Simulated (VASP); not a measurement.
# LuCuSe2 (P3m1) in VASP: a series of runs, part 2 of 2

VASP 6.6.1.

### Step 4. Single point, PBEsol+D3(BJ)

This run uses another cell than the first one, of 20.70 Å³/atom.

Input file INCAR:

```
PREC     = Accurate       # precision mode
ENCUT    = 520            # plane-wave cutoff, eV
EDIFF    = 1E-6           # SCF threshold, eV
ISMEAR   = 0              # smearing method
SIGMA    = 0.02           # smearing width, eV
LREAL    = False          # projectors in reciprocal space
LASPH    = True           # aspherical terms in the spheres
NELM     = 80             # most SCF steps
ALGO     = Normal         # electronic algorithm
ISIF     = 2              # what is computed and relaxed
LWAVE    = False          # write WAVECAR
LCHARG   = False          # write CHGCAR
GGA      = PS             # functional
IVDW     = 12             # dispersion correction
NBANDS   = 32             # bands
```

Input file KPOINTS:

```
regular mesh
0
Gamma
  9 9 4
```

Input file POSCAR:

```
LuCuSe2
1.0
    3.9303665873      0.0000000000      0.0000000000
   -1.9651832937      3.4037973108      0.0000000000
    0.0000000000      0.0000000000      6.1883693083
Lu Cu Se
1 1 2
Direct
    0.0000000000      0.0000000000      0.8024684258
    0.6666666667      0.3333333333      0.1806201313
    0.3333333333      0.6666666667      0.0732897796
    0.6666666667      0.3333333333      0.5628206632
```

Potentials or basis: VASP PAW PBE potentials, release 64 (Lu, Cu, Se).

Command:

```console
$ cat potpaw_PBE.64/Lu/POTCAR potpaw_PBE.64/Cu/POTCAR potpaw_PBE.64/Se/POTCAR > POTCAR
$ mpirun -np 1 vasp_std > vasp.out
```

OUTCAR:

```text
PREC = Accurate
   ENCUT = 520
   EDIFF = 1E-6
   ISMEAR = 0
   LREAL = False
   LASPH = True
   NELM = 80
   ISIF = 2
   GGA = PS
   IVDW = 12
 IVDW          = 12

 ion  position               nearest neighbor table
   1  0.000  0.000  0.802-   4 2.71   4 2.71   4 2.71   3 2.82   3 2.82   3 2.82   2 3.26   2 3.26
                             2 3.26
   2  0.667  0.333  0.181-   3 2.36   3 2.36   3 2.36   4 2.37   1 3.26   1 3.26   1 3.26
   3  0.333  0.667  0.073-   2 2.36   2 2.36   2 2.36   1 2.82   1 2.82   1 2.82
   4  0.667  0.333  0.563-   2 2.37   1 2.71   1 2.71   1 2.71

  LATTYP: Found a hexagonal cell.
 ALAT       =     3.9303665873
 C/A-ratio  =     1.5745018107

  Lattice vectors:

 A1 = (   3.9303665873,   0.0000000000,   0.0000000000)
 A2 = (  -1.9651832937,   3.4037973108,   0.0000000000)
 A3 = (   0.0000000000,   0.0000000000,   6.1883693083)

Analysis of symmetry for initial positions (statically):
=====================================================================
 Subroutine PRICEL returns:
 Original cell was already a primitive cell.

 Routine SETGRP: Setting up the symmetry group for a
 hexagonal supercell.

 Subroutine GETGRP returns: Found  6 space group operations
 (whereof  6 operations were pure point group operations)
 out of a pool of 24 trial point group operations.

The static configuration has the point symmetry C_3v.

Analysis of symmetry for dynamics (positions and initial velocities):
=====================================================================
 Subroutine PRICEL returns:
 Original cell was already a primitive cell.

 Routine SETGRP: Setting up the symmetry group for a
 hexagonal supercell.

 Subroutine GETGRP returns: Found  6 space group operations
 (whereof  6 operations were pure point group operations)
 out of a pool of 24 trial point group operations.

The dynamic configuration has the point symmetry C_3v.

 Subroutine INISYM returns: Found  6 space group operations
 (whereof  6 operations are pure point group operations),
 and found     1 'primitive' translations

----------------------------------------------------------------------------------------

                                     Primitive cell

  volume of cell :      82.7891

  direct lattice vectors                    reciprocal lattice vectors
     3.930366587  0.000000000  0.000000000     0.254429193  0.146894763  0.000000000
    -1.965183294  3.403797311  0.000000000     0.000000000  0.293789526  0.000000000
     0.000000000  0.000000000  6.188369308     0.000000000  0.000000000  0.161593459

  length of vectors
     3.930366587  3.930366587  6.188369308     0.293789526  0.293789526  0.161593459

  position of ions in fractional coordinates (direct lattice)
     0.000000000  0.000000000  0.802468426
     0.666666667  0.333333333  0.180620131
     0.333333333  0.666666667  0.073289780
     0.666666667  0.333333333  0.562820663

  ion indices of the primitive-cell ions
   primitive index   ion index
                 1           1
                 2           2
                 3           3
[... 21 lines left out ...]
     0.000000000  0.000000000  0.000000000

 Subroutine IBZKPT returns following result:
 ===========================================

 Found     43 irreducible k-points:

 Following reciprocal coordinates:
            Coordinates               Weight
  0.000000  0.000000  0.000000      1.000000
  0.111111  0.000000  0.000000      6.000000
  0.222222  0.000000  0.000000      6.000000
  0.333333  0.000000  0.000000      6.000000
  0.444444  0.000000  0.000000      6.000000
  0.111111  0.111111  0.000000      6.000000
[... 16 lines left out ...]
  0.222222  0.111111  0.250000     12.000000
 -0.111111  0.333333  0.250000     12.000000
 [... further k-points ...]
   k-points           NKPTS =     43   k-points in BZ     NKDIM =     43   number of bands    NBANDS=     32
   number of dos      NEDOS =    301   number of ions     NIONS =      4
   total plane-waves  NPLWV =  43200
   dimension x,y,z NGX =    30 NGY =   30 NGZ =   48
   dimension x,y,z NGXF=    60 NGYF=   60 NGZF=   96
   ions per type =               1   1   2
   NGX,Y,Z   is equivalent  to a cutoff of  12.69, 12.69, 12.89 a.u.
   NGXF,Y,Z  is equivalent  to a cutoff of  25.38, 25.38, 25.79 a.u.
 SYSTEM =  unknown system
   PREC   = accura    normal or accurate (medium, high low for compatibility)
   ISTART =      0    job   : 0-new  1-cont  2-samecut
   ICHARG =      2    charge: 1-file 2-atom 10-const
   ISPIN  =      1    spin polarized calculation?
   LNONCOLLINEAR =      F non collinear calculations
   LSORBIT =      F    spin-orbit coupling
   LASPH  =      T    aspherical Exc in radial PAW
   ENCUT  =  520.0 eV  38.22 Ry    6.18 a.u.   7.31  7.31 11.51*2*pi/ulx,y,z
   NELM   =     80;   NELMIN=  2; NELMDL= -5     # of ELM steps
   EDIFF  = 0.1E-05   stopping-criterion for ELM
   LREAL  =      F    real-space projection
   EDIFFG = 0.1E-04   stopping-criterion for IOM
   NSW    =      0    number of steps for IOM
   IBRION =     -1    ionic relax: 0-MD 1-quasi-New 2-CG
   NFREE  =      0    steps in history (QN), initial steepest desc. (CG)
   ISIF   =      2    stress and relaxation
   ISYM   =      2    0-nonsym 1-usesym 2-fastsym
   POTIM  = 0.5000    time-step for ionic-motion
   TEBEG  =    0.0;   TEEND  =   0.0 temperature during run
   PSTRESS=    0.0 pullay stress
   NELECT =      48.0000    total number of electrons
   NUPDOWN=      -1.0000    fix difference up-down
   EMIN   =  10.00;   EMAX   =-10.00  energy-range for DOS
   EFERMI =   0.00;   METHOD = LEGACY
   ISMEAR =     0;   SIGMA  =   0.02  broadening in eV -4-tet -1-fermi 0-gaus
   EFERMI_NEDOS =   21; number of points for ismear=-14 and -15
   IALGO  =     38    algorithm
   IMIX   =      4    mixing-type and parameters
     AMIX     =   0.40;   BMIX     =  1.00
     AMIX_MAG =   1.60;   BMIX_MAG =  1.00
  volume/ion in A,a.u.               =      20.70       139.67
  Fermi-wavevector in a.u.,A,eV,Ry     =   1.365099  2.579664 25.354405  1.863496
  Thomas-Fermi vector in A             =   2.491357
   LORBIT       =      0    0 simple, 1 ext, 2 COOP (PROOUT), +10 PAW based schemes
   GGA     = PS    functional components
   LHFCALC =     F    Hartree Fock is set to
   AEXX    =    0.0000 exact exchange contribution
   IVDW    =    12    specifies the selected vdW correction
   LEPSILON=     F    determine dielectric tensor
   LRPA    =     F    only Hartree local field effects (RPA)
 non-spin polarized calculation
 Gauss-broadening in eV      SIGMA  =   0.02
  energy-cutoff  :      520.00
  volume of cell :       82.79
 maximum number of plane-waves:      2255
 NGX is ok and might be reduce to    30
   NGX = 15   NGY = 15   NGZ = 23

 number of electron      47.9999997 magnetization

 Free energy of the ion-electron system (eV)
  ---------------------------------------------------
  ext. energy  EPLUGINS =         0.00000000
  ---------------------------------------------------
  free energy    TOTEN  =       -21.56892549 eV

  energy without entropy =      -21.56892549  energy(sigma->0) =      -21.56892549

 E-fermi :   4.3144     XC(G=0): -10.6651

 val. band max:        4.2274753135   @ k =   0.0000   0.0000   0.0000
 cond. band min:       5.1361652425   @ k =   0.4444   0.0000   0.5000
 fundamental gap:      0.9086899290
 Fermi energy:         4.3144124108

 k-point     1 :       0.0000    0.0000    0.0000
  band No.  band energies     occupation
      1     -52.0548      2.00000
      2     -22.8290      2.00000
      3     -22.7096      2.00000
      4     -22.7096      2.00000
      5     -10.3174      2.00000
      6      -8.5359      2.00000
[... 829 lines left out ...]
     31      10.0593      0.00000
     32      11.4352      0.00000

 [... further k-points ...]

------------------------ aborting loop because EDIFF is reached ----------------------------------------

 Edisp (eV)   -1.57002

 E8    (eV) :    -1.0568

  FORCE on cell =-STRESS in cart. coord.  units (eV):
  Direction    XX          YY          ZZ          XY          YZ          ZX
  --------------------------------------------------------------------------------------
  -------------------------------------------------------------------------------------
  Total       0.22557     0.22557     0.21589    -0.00000     0.00000     0.00000
  in kB       4.36543     4.36543     4.17797    -0.00000     0.00000     0.00000
  external pressure =        4.30 kB  Pullay stress =        0.00 kB

 VOLUME and BASIS-vectors are now :
 -----------------------------------------------------------------------------
  energy-cutoff  :      520.00
  volume of cell :       82.79
      direct lattice vectors                 reciprocal lattice vectors
     3.930366587  0.000000000  0.000000000     0.254429193  0.146894763  0.000000000
    -1.965183294  3.403797311  0.000000000     0.000000000  0.293789526  0.000000000
     0.000000000  0.000000000  6.188369308     0.000000000  0.000000000  0.161593459

 POSITION                                       TOTAL-FORCE (eV/Angst)
 -----------------------------------------------------------------------------------
      0.00000      0.00000      4.96597        -0.000000     -0.000000      0.001708
      1.96518      1.13460      1.11774        -0.000000      0.000000      0.010934
     -0.00000      2.26920      0.45354         0.000000     -0.000000      0.003908
      1.96518      1.13460      3.48294         0.000000     -0.000000     -0.016550
 -----------------------------------------------------------------------------------
    total drift:                                0.000000     -0.000000      0.000094

  FREE ENERGIE OF THE ION-ELECTRON SYSTEM (eV)
  ---------------------------------------------------
  free  energy   TOTEN  =       -23.1389470261 eV

  energy  without entropy=      -23.1389470261  energy(sigma->0) =      -23.13894703
```

Run time: 84 s. Hardware: 1 thread of Intel Xeon 6975P-C (Granite Rapids), shared host; peak memory 0.29 GiB.

Results:

* Free energy: -23.1389 eV
* Pressure: 0.4 GPa
* Largest force: 0.017 eV/Å
* Band gap on the k mesh: 0.91 eV (least direct gap 1.30 eV)
* Dispersion energy per atom: -0.393 eV

Forces in eV/Å, atoms in the order of the input:
```
Lu   0.000  0.000  0.002
Cu   0.000  0.000  0.011
Se   0.000  0.000  0.004
Se   0.000  0.000 -0.017
```

Levels at points of the mesh, in eV from the valence-band top:
| k point | band 20 | band 21 | band 22 | band 23 | band 24 | band 25 | band 26 | band 27 | band 28 | band 29 |
| --- | --- | --- | --- | --- | --- | --- | --- | --- | --- | --- |
| (0.00, 0.00, 0.00) | -2.11 | -2.11 | -0.12 | 0.00 | 0.00 | 1.30 | 2.24 | 2.24 | 2.27 | 3.70 |
| (0.00, 0.00, 0.50) | -1.75 | -1.75 | -1.59 | -0.57 | -0.57 | 1.43 | 2.11 | 2.11 | 3.55 | 5.18 |

Caveat: the PAW data sets were made with another functional, which shifts forces and pressure a little; spin-orbit coupling is left out, which moves the levels of the heavy elements. A k mesh can miss the band edges.

### Step 5. Relaxation of cell and atoms, PBEsol+D3(BJ)

This run uses another cell than the first one, of 22.15 Å³/atom.

Input file INCAR:

```
SYSTEM = LuCuSe2
PREC = Accurate
ENCUT = 600
EDIFF = 1E-6
ISMEAR = 0
SIGMA = 0.02
LREAL = .FALSE.
LASPH = .TRUE.
NELM = 100
ALGO = Normal
ISIF = 3
LWAVE = .FALSE.
LCHARG = .FALSE.
GGA = PS
IVDW = 12
IBRION = 2
NSW = 100
EDIFFG = -0.005
```

Input file KPOINTS:

```
regular mesh
0
G
  9 9 4
  0 0 0
```

Input file POSCAR:

```
LuCuSe2
1.0
    4.0127960000      0.0000000000      0.0000000000
   -2.0063980000      3.4751830000      0.0000000000
    0.0000000000      0.0000000000      6.3533740000
Lu Cu Se
1 1 2
Direct
    0.0000000000      0.0000000000      0.7985110000
    0.6666670000      0.3333330000      0.1885140000
    0.3333330000      0.6666670000      0.0648980000
    0.6666670000      0.3333330000      0.5672760000
```

Command:

```console
$ cat potpaw_PBE.64/Lu/POTCAR potpaw_PBE.64/Cu/POTCAR potpaw_PBE.64/Se/POTCAR > POTCAR
$ mpirun -np 1 vasp_std > vasp.out
```

Run time: 20 min. Hardware: 1 thread of Intel Xeon 6975P-C (Granite Rapids), shared host; peak memory 0.36 GiB.

It converged, with:

* Free energy: -23.1411 eV
* Relaxed volume: 20.80 Å³/atom
* Relaxed cell: a = 3.937 Å, b = 3.937 Å, c = 6.200 Å, α = 90.00°, β = 90.00°, γ = 120.00°
* Space group after relaxing (to 0.1 Å): P3m1 (No. 156)
* Energy gained by relaxing: 21.4 meV/atom
* Ionic steps: 21
* Pressure after relaxing: 0.0 GPa
* Largest force after relaxing: 0.003 eV/Å
* Band gap on the k mesh: 0.92 eV (least direct gap 1.29 eV)
* Dispersion energy per atom: -0.391 eV

Forces on the atoms (eV/Å):
```
Lu   0.000  0.000  0.003
Cu   0.000  0.000 -0.002
Se   0.000  0.000 -0.001
Se   0.000  0.000 -0.001
```

The path:
| step | energy change (eV) | largest force (eV/Å) | pressure (GPa) | volume (Å³) |
| --- | --- | --- | --- | --- |
| 1 | 0.0000 | 0.1507 | -4.14 | 88.60 |
| 2 | -0.0562 | 0.4392 | 2.39 | 81.47 |
| 3 | -0.0705 | 0.3492 | 0.20 | 83.55 |
| 4 | -0.0794 | 0.1847 | 0.13 | 83.34 |
| 5 | -0.0815 | 0.1669 | 0.12 | 83.17 |
| 6 | -0.0839 | 0.0801 | 0.01 | 83.31 |
| 7 | -0.0844 | 0.0189 | -0.15 | 83.43 |
| 8 | -0.0844 | 0.0264 | -0.29 | 83.41 |
| 9 | -0.0850 | 0.0446 | 0.28 | 82.94 |
| 10 | -0.0851 | 0.0257 | 0.18 | 83.09 |
| 11 | -0.0856 | 0.0150 | 0.06 | 83.25 |
| 12 | -0.0855 | 0.0259 | -0.05 | 83.27 |
| 13 | -0.0856 | 0.0194 | -0.08 | 83.26 |
| 14 | -0.0856 | 0.0189 | -0.02 | 83.25 |
| 15 | -0.0856 | 0.0066 | -0.11 | 83.23 |
| 16 | -0.0856 | 0.0119 | 0.00 | 83.21 |
| 17 | -0.0856 | 0.0030 | 0.05 | 83.22 |
| 18 | -0.0856 | 0.0041 | -0.06 | 83.22 |
| 19 | -0.0856 | 0.0139 | 0.10 | 83.10 |
| 20 | -0.0856 | 0.0030 | 0.05 | 83.20 |
| 21 | -0.0856 | 0.0035 | 0.00 | 83.21 |

Final structure:
```
Lu Cu Se
1.0
     3.93660    0.00000    0.00000
    -1.96830    3.40919    0.00000
     0.00000    0.00000    6.19995
Lu Cu Se
1 1 2
Cartesian
  0.0000 0.0000 4.9740
  1.9683 1.1364 1.1223
  0.0000 2.2728 0.4528
  1.9683 1.1364 3.4898
```

Levels at points of the mesh, in eV from the valence-band top:
```tsv
k point	band 20	band 21	band 22	band 23	band 24	band 25	band 26	band 27	band 28
(0.00, 0.00, 0.00)	-2.10	-2.10	-0.11	0.00	0.00	1.29	2.24	2.24	2.27
(0.00, 0.00, 0.50)	-1.74	-1.74	-1.57	-0.57	-0.57	1.43	2.12	2.12	3.54
```

Caveat: the PAW data sets were made with another functional, which shifts forces and pressure a little; spin-orbit coupling is left out, which moves the levels of the heavy elements. A k mesh can miss the band edges.

### Step 6. Overview

```csv
task,cell,k mesh,cutoff (eV),smearing,gap on the mesh (eV),pressure (GPa),largest force (eV/Å)
single point,"a = 3.930, b = 3.930, c = 6.219 Å, angles 90.0, 90.0, 120.0°, 4 atoms, atomic positions A",6 × 6 × 4,520,gaussian 0.01 eV,0.87,0.1,0.02
single point,"a = 4.013, b = 4.013, c = 6.353 Å, angles 90.0, 90.0, 120.0°, 4 atoms, atomic positions B",6 × 6 × 4,520,gaussian 0.1 eV,1.08,-4.1,0.15
single point,"a = 3.930, b = 3.930, c = 6.188 Å, angles 90.0, 90.0, 120.0°, 4 atoms, atomic positions C",9 × 9 × 4,520,gaussian 0.02 eV,0.91,0.4,0.02
relaxation of cell and atoms,"relaxed from a = 4.013, b = 4.013, c = 6.353 Å, angles 90.0, 90.0, 120.0°, 4 atoms, atomic positions B",9 × 9 × 4,600,gaussian 0.02 eV,0.92,0.0,-
```

Alike in all rows: level PBEsol+D3(BJ); potentials or basis VASP PAW PBE potentials, release 64 (Lu, Cu, Se); no spin polarisation.

Caveats: the PAW data sets were made with another functional, which shifts forces and pressure a little; spin-orbit coupling is left out, which moves the levels of the heavy elements; the cell stands under tension (at least some runs).

Absolute energies hang on the potentials; compare differences alone.
